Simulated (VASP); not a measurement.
# KP2Ru2 (I4/mmm) in VASP: further runs, part 2 of 2

VASP 6.6.1. Earlier steps stand in the parts before.

### Step 3. Single point, PBEsol (20.68 Å³/atom)

This run uses another cell than the first one, of 20.68 Å³/atom.

Contents of INCAR:

```
SYSTEM = KP2Ru2
PREC = Accurate ; ENCUT = 520
EDIFF = 1E-6 ; ISMEAR = 0
SIGMA = 0.1 ; LREAL = .FALSE.
LASPH = .TRUE. ; NELM = 100
ALGO = Normal ; ISIF = 2
LWAVE = .FALSE. ; LCHARG = .FALSE.
GGA = PS ; NBANDS = 32
```

Contents of KPOINTS:

```
regular mesh
0
G
  12 12 12
  0 0 0
```

Contents of POSCAR:

```
KP2Ru2
1.0
   -2.0123167598      2.0123167598      6.3830637438
    2.0123167598     -2.0123167598      6.3830637438
    2.0123167598      2.0123167598     -6.3830637438
K P Ru
1 2 2
Direct
    0.0000000000      0.0000000000      0.0000000000
    0.3368448623      0.3368448623      0.0000000000
    0.6631551377      0.6631551377      0.0000000000
    0.7500000000      0.2500000000      0.5000000000
    0.2500000000      0.7500000000      0.5000000000
```

Potentials or basis: VASP PAW PBE potentials, release 64 (K_sv, P, Ru_pv).

Run with:

```console
$ cat potpaw_PBE.64/K_sv/POTCAR potpaw_PBE.64/P/POTCAR potpaw_PBE.64/Ru_pv/POTCAR > POTCAR
$ mpirun -np 1 vasp_std > vasp.out
```

OUTCAR:

```text
SYSTEM = KP2Ru2
   PREC = Accurate
   ENCUT = 520
   EDIFF = 1E-6
   ISMEAR = 0
   LREAL = .FALSE.
   LASPH = .TRUE.
   NELM = 100
   ISIF = 2
   GGA = PS

 ion  position               nearest neighbor table
   1  0.000  0.000  0.000-
   2  0.337  0.337  0.000-   4 2.30   5 2.30   5 2.30   4 2.30
   3  0.663  0.663  0.000-   5 2.30   4 2.30   4 2.30   5 2.30
   4  0.750  0.250  0.500-   2 2.30   3 2.30   2 2.30   3 2.30   5 2.85   5 2.85   5 2.85   5 2.85

   5  0.250  0.750  0.500-   2 2.30   3 2.30   2 2.30   3 2.30   4 2.85   4 2.85   4 2.85   4 2.85

  LATTYP: Found a body centered tetragonal cell.
 ALAT       =     4.0246335196
 C/A-ratio  =     3.1719975062

  Lattice vectors:

 A1 = (  -2.0123167598,   2.0123167598,   6.3830637438)
 A2 = (   2.0123167598,  -2.0123167598,   6.3830637438)
 A3 = (   2.0123167598,   2.0123167598,  -6.3830637438)

Analysis of symmetry for initial positions (statically):
=====================================================================
 Subroutine PRICEL returns:
 Original cell was already a primitive cell.

 Routine SETGRP: Setting up the symmetry group for a
 body centered tetragonal supercell.

 Subroutine GETGRP returns: Found 16 space group operations
 (whereof 16 operations were pure point group operations)
 out of a pool of 16 trial point group operations.

The static configuration has the point symmetry D_4h.

Analysis of symmetry for dynamics (positions and initial velocities):
=====================================================================
 Subroutine PRICEL returns:
 Original cell was already a primitive cell.

 Routine SETGRP: Setting up the symmetry group for a
 body centered tetragonal supercell.

 Subroutine GETGRP returns: Found 16 space group operations
[... 121 lines left out ...]
   NUPDOWN=      -1.0000    fix difference up-down
   EMIN   =  10.00;   EMAX   =-10.00  energy-range for DOS
   EFERMI =   0.00;   METHOD = LEGACY
   ISMEAR =     0;   SIGMA  =   0.10  broadening in eV -4-tet -1-fermi 0-gaus
   EFERMI_NEDOS =   21; number of points for ismear=-14 and -15
   IALGO  =     38    algorithm
   IMIX   =      4    mixing-type and parameters
     AMIX     =   0.40;   BMIX     =  1.00
     AMIX_MAG =   1.60;   BMIX_MAG =  1.00
  volume/ion in A,a.u.               =      20.68       139.54
  Fermi-wavevector in a.u.,A,eV,Ry     =   1.258771  2.378733 21.558502  1.584505
  Thomas-Fermi vector in A             =   2.392364
   LORBIT       =      0    0 simple, 1 ext, 2 COOP (PROOUT), +10 PAW based schemes
   GGA     = PS    functional components
   LHFCALC =     F    Hartree Fock is set to
   AEXX    =    0.0000 exact exchange contribution
   IVDW    =     0    specifies the selected vdW correction
   LEPSILON=     F    determine dielectric tensor
   LRPA    =     F    only Hartree local field effects (RPA)
 non-spin polarized calculation
 Gauss-broadening in eV      SIGMA  =   0.10
  energy-cutoff  :      520.00
  volume of cell :      103.39
 maximum number of plane-waves:      2820
 NGX is ok and might be reduce to    54
   NGX = 25   NGY = 25   NGZ = 25

 number of electron      46.9999997 magnetization

 Free energy of the ion-electron system (eV)
  ---------------------------------------------------
  ext. energy  EPLUGINS =         0.00000000
  ---------------------------------------------------
  free energy    TOTEN  =       -36.07256335 eV

  energy without entropy =      -36.06193458  energy(sigma->0) =      -36.06724896

 E-fermi :   5.4549     XC(G=0): -10.1524

 val. band max:        5.4548311895   @ k =  -0.0833   0.0833   0.0833
 cond. band min:       5.4569992976   @ k =   0.1667  -0.0000   0.0000
 fundamental gap:      0.0021681081
 Fermi energy:         5.4549341656

 k-point     1 :       0.0000    0.0000    0.0000
  band No.  band energies     occupation
      1     -37.1408      2.00000
      2     -37.1408      2.00000
      3     -36.8333      2.00000
      4     -36.8333      2.00000
      5     -36.7293      2.00000
      6     -36.6510      2.00000
[... 829 lines left out ...]
     31      11.5980      0.00000
     32      11.9433      0.00000

 [... further k-points ...]
[... 5 lines left out ...]
  --------------------------------------------------------------------------------------
  -------------------------------------------------------------------------------------
  Total       -1.2238027     -1.2238027     -1.2578081      0.0000000      0.0000000     -0.0000000
  in kB      -18.9644448    -18.9644448    -19.4914029      0.0000000      0.0000000     -0.0000000
  external PRESSURE =     -19.1400975 kB  Pullay stress =       0.0000000 kB

 VOLUME and BASIS-vectors are now :
 -----------------------------------------------------------------------------
  energy-cutoff  :      520.00
  volume of cell :      103.39
      direct lattice vectors                 reciprocal lattice vectors
    -2.012316760  2.012316760  6.383063744     0.000000000  0.248469828  0.078332290
     2.012316760 -2.012316760  6.383063744     0.248469828  0.000000000  0.078332290
     2.012316760  2.012316760 -6.383063744     0.248469828  0.248469828  0.000000000

 POSITION                                       TOTAL-FORCE (eV/Angst)
 -----------------------------------------------------------------------------------
      0.00000      0.00000      0.00000         0.000000      0.000000     -0.000000
      0.00000      0.00000      4.30020        -0.000000     -0.000000      0.019104
      0.00000      0.00000      8.46592        -0.000000     -0.000000     -0.019104
      0.00000      2.01232      3.19153         0.000000      0.000000     -0.000000
      2.01232      0.00000      3.19153         0.000000      0.000000     -0.000000
 -----------------------------------------------------------------------------------
    total drift:                               -0.000000      0.000000     -0.000000

  FREE ENERGIE OF THE ION-ELECTRON SYSTEM (eV)
  ---------------------------------------------------
  free  energy   TOTEN  =       -36.0725633456 eV

  energy  without entropy=      -36.0619345771  energy(sigma->0) =      -36.06724896
```

stdout:

```text
POSCAR found type information on POSCAR K P Ru
 POSCAR found :  3 types and       5 ions
 scaLAPACK will be used
 -----------------------------------------------------------------------------
|                                                                             |
|                                                                             |
|     You enforced a specific xc type in the INCAR file but a different       |
|     I HOPE YOU KNOW WHAT YOU ARE DOING!                                     |
|                                                                             |
 -----------------------------------------------------------------------------

 LDA part: xc-table for (Slater+PW92), standard interpolation
 POSCAR, INCAR and KPOINTS ok, starting setup
 FFT: planning ... GRIDC
 FFT: planning ... GRID_SOFT
 FFT: planning ... GRID
 WAVECAR not read
 entering main loop
```

Wall time 9.7 min (1 thread of Intel Xeon 6975P-C (Granite Rapids), shared host); peak memory 0.74 GiB.

What came out:

| Item | Value |
| --- | --- |
| Free energy | -36.0726 eV |
| Pressure | -1.9 GPa |
| Largest force | 0.019 eV/Å |
| Band gap on the k mesh | zero (an odd number of electrons rules out a gap without spin polarisation) |

Forces on the atoms (eV/Å):
```
K    0.000  0.000  0.000
P    0.000  0.000  0.019
P    0.000  0.000 -0.019
Ru   0.000  0.000  0.000
Ru   0.000  0.000  0.000
```

Caveat: the PAW data sets were made with another functional, which shifts forces and pressure a little.
